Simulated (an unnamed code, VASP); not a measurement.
## Cross-check of GaN between VASP and the unnamed code

One calculation is typed for both programs; each brings its own data sets. How far apart do they land? The cell is taken from a series of runs on this material, whose earlier steps may have relaxed, scaled, displaced or heated it; both programs get it as it stands.

Main program and level: unnamed code; plane waves, with VASP 6.6.1 beside it; PBE.

### Step 1. Set-up

Symmetry: I-4m2, No. 119, tetragonal system. Conventional cell: a = 3.281 Å, b = 3.281 Å, c = 4.452 Å, α = 90.00°, β = 90.00°, γ = 90.00°. Nearest to N lie 4 Ga at 1.98 Å. Nearest to Ga lie 4 N at 1.98 Å. Farther neighbours and most contacts between anions are not listed.

### Step 2. The unnamed code: zone-centre phonons, PBE

The unnamed code runs on its PAW soft_1 files.

Second derivatives magnify differences that forces hide, and they need a tight electronic threshold.

input.yaml

```yaml
crystal:
  lattice:
    - [0.0, 2.3199023922, 2.226242015]
    - [2.3199023922, 0.0, 2.226242015]
    - [2.3199023922, 2.3199023922, 0.0]
  atoms:
    - { symbol: "N", position: [0.25, 0.25, 0.25] }
    - { symbol: Ga, position: [0.0, 0.0, 0.0] }
kpoints:
  mp_grid: { grid: [16, 16, 16] }
hamiltonian:
  xc: pbe
  pseudopotentials: { kind: paw, paw: { folder: soft_1 } }
scf:
  occupations: { method: fixed }
output:
  eigenvalues: true
phonons:
  method: dfpt
  dielectric: true
  rigid_motions: translations
```

On the command line:

```sh
dft run input.yaml --threads 4 --pin off --max-ram 10240MiB --backend cpu --events-out ev --progress --plain --runs-dir out
```

Numbers of over 12 decimals in the logs are rounded to 6 here.

Output:

```text
Engine: dft, aarch64-unknown-linux-gnu
Pseudopotentials: kind: paw
Pseudopotential: N, paw, valence charge 5, recommended cutoff 420 eV (normal), soft_1/N.paw
Pseudopotential: Ga, paw, valence charge 13, recommended cutoff 420 eV (normal), soft_1/Ga.paw
Functional definition: PBE
  parameter kappa = 0.804
  parameter beta = 0.066725
  exchange = pbe_x(kappa = kappa, mu = beta*pi^2/3)
  correlation = pbe_c(beta = beta)
Crystal: 2 atoms, lattice volume = 23.963 Å³
Basis set: ecut = 420 eV, 499 PW (Γ), exchange–correlation on 48×48×48 points (8 copies of the dense FFT grid, shifted against one another)
Bands: 13, of which v1, the nominal top of the filled ones, is band 9 counted from 1 (8 counted from 0)
Symmetry: 8 space group operations
k-points: 2052 of 4096 (irreducible under 1 space group operation, time reversal used)
Non-local potential: N, projectors of the file, l = 0: 2, l = 1: 2, l = 2: 1
Non-local potential: Ga, projectors of the file, l = 0: 2, l = 1: 2, l = 2: 3, l = 3: 1
PAW form: soft (Blöchl's): semilocal exchange-correlation on the pseudo side does not see the compensation charge
PAW one-centre angular grid: N, 110 points (default); XC on 64 Gauss nodes
PAW one-centre angular grid: Ga, 590 points (default); XC on 64 Gauss nodes
Initial density: superposition of atomic densities (chi_scale 0.1, normalization cell, long waves kept (reshape's long-wave potential 0.00 eV rms))
Initial wavefunctions: pseudopotential atomic-orbital guess
Functional: x = pbe(κ = 0.804, μ = 0.219515), c = pbe(β = 0.066725)
SCF iter   1: F=—  HF=-4168.516624 eV  |F-HF|=—  |Δ(HF+E_count)|=         —  Δρ=1.06e-1  dr2=2.33e0  ethr=3.10e-3  ⟨swp⟩=4.0  Hψ=118144  notcnv=0  defer=3661
preconditioner: auto → none  [insulator: Δε(μ)=2.116 eV  Ē_g=18.761 eV  n_scr=8 (ndim 8)  ℏωp=32.2 eV  f_vac=0.000  ε∞_Penn≈3.9]
SCF iter   2: F=—  HF=-4168.033385 eV  |F-HF|=—  |Δ(HF+E_count)|=   4.83e-1  Δρ=6.02e-2  dr2=5.51e-1  ethr=3.10e-3  ⟨swp⟩=2.1  Hψ=65081  notcnv=0  defer=825
SCF iter   3: F=—  HF=-4167.906133 eV  |F-HF|=—  |Δ(HF+E_count)|=   1.27e-1  Δρ=2.00e-2  dr2=4.91e-2  ethr=3.06e-3  ⟨swp⟩=2.0  Hψ=37049  notcnv=0  defer=4100
SCF iter   4: F=—  HF=-4167.901582 eV  |F-HF|=—  |Δ(HF+E_count)|=   4.55e-3  Δρ=7.66e-3  dr2=6.29e-3  ethr=2.73e-4  ⟨swp⟩=2.5  Hψ=54038  notcnv=0  defer=4104
SCF iter   5: F=—  HF=-4167.899074 eV  |F-HF|=—  |Δ(HF+E_count)|=   2.51e-3  Δρ=8.07e-4  dr2=7.39e-5  ethr=3.49e-5  ⟨swp⟩=2.0  Hψ=48765  notcnv=0  defer=4104
SCF iter   6: F=—  HF=-4167.899118 eV  |F-HF|=—  |Δ(HF+E_count)|=   4.31e-5  Δρ=2.23e-4  dr2=6.79e-6  ethr=4.11e-7  ⟨swp⟩=2.0  Hψ=48579  notcnv=0  defer=4093
SCF iter   7: F=—  HF=-4167.899117 eV  |F-HF|=—  |Δ(HF+E_count)|=   4.80e-7  Δρ=1.65e-5  dr2=3.17e-8  ethr=3.77e-8  ⟨swp⟩=2.3  Hψ=36752  notcnv=0
SCF iter   8: F=—  HF=-4167.899117 eV  |F-HF|=—  |Δ(HF+E_count)|=   8.05e-8  Δρ=1.08e-6  dr2=2.55e-10  ethr=1.76e-10  ⟨swp⟩=2.0  Hψ=41105  notcnv=0
SCF iter   9: F=-4167.899117 eV  HF=-4167.899117 eV  |F-HF|=9.09e-13  |Δ(HF+E_count)|=  5.00e-11  Δρ=4.79e-8  dr2=4.11e-13  ethr=1.00e-12  ⟨swp⟩=5.5  Hψ=113807  notcnv=0
SCF 1 converged in 9 iterations: F = -4167.899117 eV  dr2 = 4.11e-13
  greatest PAW one-centre occupation: 0.995 electrons in one spin orbital (limit 2), on the Ga atom at site 1 (counted from 0), in its partial waves of l = 2
NSCF: frozen V_eff on 3 k-points
DFPT response loops at Γ: preconditioner auto → none (the input reference at scf.mixing.eps_inf says where Resta's filter doesn't serve); β = 0.50; Broyden in place of MSR1
── the response to a field inside a basis, on 16×16×16 k-points: an SCF that follows is theirs, and a resumed run solves both again ──
Bands: 10, of which v1, the nominal top of the filled ones, is band 9 counted from 1 (8 counted from 0)
k-points: 1088 of 4096 (irreducible under 2 space group operations, time reversal used)
Initial density: handed on by an earlier stage of this run
Initial wavefunctions: pseudopotential atomic-orbital guess (no wavefunctions were taken with the density)
Eigensolver: Dense (1088 Hₖ)
SCF iter   1: F=—  HF=-4167.900393 eV  |F-HF|=—  |Δ(HF+E_count)|=         —  Δρ=4.08e-4  dr2=1.14e-5  ethr=1.00e-1
preconditioner: auto → none  [insulator: Δε(μ)=1.492 eV  Ē_g=14.961 eV  n_scr=8 (ndim 8)  ℏωp=32.2 eV  f_vac=0.002  ε∞_Penn≈5.6]
SCF iter   2: F=—  HF=-4167.900395 eV  |F-HF|=—  |Δ(HF+E_count)|=   1.67e-6  Δρ=2.74e-4  dr2=6.60e-6  ethr=6.34e-8
SCF iter   3: F=—  HF=-4167.900398 eV  |F-HF|=—  |Δ(HF+E_count)|=   3.01e-6  Δρ=9.37e-5  dr2=2.16e-6  ethr=3.67e-8
SCF iter   4: F=-4167.900396 eV  HF=-4167.900397 eV  |F-HF|=4.66e-8  |Δ(HF+E_count)|=   1.37e-6  Δρ=2.01e-5  dr2=7.33e-8  ethr=1.20e-8
SCF 1 converged in 4 iterations: F = -4167.900396 eV  dr2 = 7.33e-8
DFPT response loops at Γ: mixed as the last ones told, above
SCF converged after 9 iterations
Free energy (F): -4167.899117 eV
Harris-Foulkes:  -4167.899117 eV  (|F-HF|=9.09e-13)
Internal energy: -4167.899117 eV  (E = F + TS)
E sigma→0 (E₀):  -4167.899117 eV
Fermi energy:    9.072986 eV
--- Per-component energies (eV) ---
  E_band       = -16.769908
  E_kinetic    = 238.953107
  E_local      = -1449.688690  (includes V_loc(G=0)·N_el)
  E_nonlocal   = -54.892471
  E_hartree    = 907.321318
  E_xc         = -121.701284
  E_vxc        = -130.109929  (∫ρ·V_xc dr)
  E_paw        = -2124.288772  (= ΣΔE_a)
  E_vpaw       = -435.675263  (= ΣTr[D̂ρ^β])
  E_aug_tail   = 0.000719  (compensation charges beyond the density's cutoff)
  E_ewald      = -1563.603042
  E_smearing   = -0.000000  (= −TS)
  E_closure    = 0.000000  (closes the sum)
  Σ components = -4167.899117   (vs F -4167.899117, Δ=0.00e0)
--- Band table (eV; the first three rows and the last of 2052) ---
  k-point 0: bands = [... 5 lower, -4.2232, 8.9000, 8.9000, 9.0730, 10.3779, 18.9217, 19.0378, 19.0378]
  k-point 1: bands = [... 5 lower, -4.2233, 8.4034, 8.8563, 8.9862, 10.8386, 18.7440, 19.0659, 19.0921]
  k-point 2: bands = [... 5 lower, -4.2230, 7.4166, 8.7344, 8.8784, 11.5696, 18.2522, 19.2160, 19.2521]
  k-point 2051: bands = [... 5 lower, -2.9521, 2.2234, 7.9047, 8.1891, 13.2477, 17.4563, 18.8031, 19.4249]
--- Phonons (Γ-DFPT): 4 representative perturbations + reference, on 2052 of 4096 k-points (Σ response iterations 12) ---
  k mesh reduced under 1 symmetry operation, with k and −k counted as one. Each operation leaves every solved perturbation unchanged. A smaller set is not considered because the run solves the response to a homogeneous field
  ASR residual: 2.407e-5 → 0.000e0 eV/Å²; symmetrization residual: 2.541e-6 eV/Å²
  ASR residual per site (eV/Å²): 2.83e-6 2.41e-5
  Γ frequencies (cm⁻¹): 0.00 0.00 0.00 494.84 503.88 503.88
  ε∞ (high-frequency dielectric tensor):
        6.319981     0.000000     0.000000
        0.000000     6.319981     0.000000
        0.000000     0.000000     6.279036
  ε⁰ (static dielectric tensor: ions relaxed, cell fixed):
       11.474286     0.000000     0.000000
        0.000000    11.474286     0.000000
        0.000000     0.000000    11.301132
  ε⁰ − ε∞ (ionic part):
        5.154305    -0.000000    -0.000000
       -0.000000     5.154305     0.000000
       -0.000000     0.000000     5.022096
  softest optical mode at Γ: 494.84 cm⁻¹; the repairs (sum rule, projections) moved no ω² at Γ by more than (0.62 cm⁻¹)²
  Born effective charges Z* (e; rows j = field, columns β = displacement):
    site 0:
        -2.72644    0.00000    0.00000
         0.00000   -2.72644   -0.00000
         0.00000   -0.00000   -2.64296
    site 1:
         2.72644   -0.00000    0.00000
         0.00000    2.72644    0.00000
         0.00000    0.00000    2.64296
  Z* charge neutrality: 3.899e-4 e pre-enforcement
  solved inside a basis spanned on kpoints, on 16×16×16 k-points, its susceptibility summed on 20×20×20: ε∞ is read to err by 1.8e-2, Z* by 1.4e-2 e (field_mesh: kpoints solves on kpoints); Z* is corrected for what the basis lacks
  optical modes at Γ without the LO–TO term, one row a degenerate level:
      ω (cm⁻¹)  modes    IR ((D/Å)²/amu)
        494.84      1            13.8167
        503.88      2            29.4064
  optical modes at Γ + LO–TO along q̂ = [1.0000, 0.0000, 0.0000]:
      ω (cm⁻¹)  modes    IR ((D/Å)²/amu)
        494.84      1            13.8167
        503.88      1            14.7032
        678.95      1            14.7032
  optical modes at Γ + LO–TO along q̂ = [0.0000, 1.0000, 0.0000]:
      ω (cm⁻¹)  modes    IR ((D/Å)²/amu)
        494.84      1            13.8167
        503.88      1            14.7032
        678.95      1            14.7032
  optical modes at Γ + LO–TO along q̂ = [0.0000, 0.0000, 1.0000]:
      ω (cm⁻¹)  modes    IR ((D/Å)²/amu)
        503.88      2            29.4064
        663.87      1            13.8167
```

Wall time 2.2 min (4 threads of Arm Neoverse V2, shared host); peak memory 2.7 GiB.

[end of part 1 of 2]

[Lines on the potential files, build, host, timing and source positions are cut from VASP's logs without a mark.]

[Logs are printed without paths, hosts, clocks, repeated set-up lines and the standing remarks that a program may print on its own settings, such as how far it seeks lower states.]

[Hosts, paths, dates, database ids (printed as entryN), source tags and the programs' standing remarks are cut or masked in the printed files.]

[VASP runs that did not converge can be left out without a line of their own.]
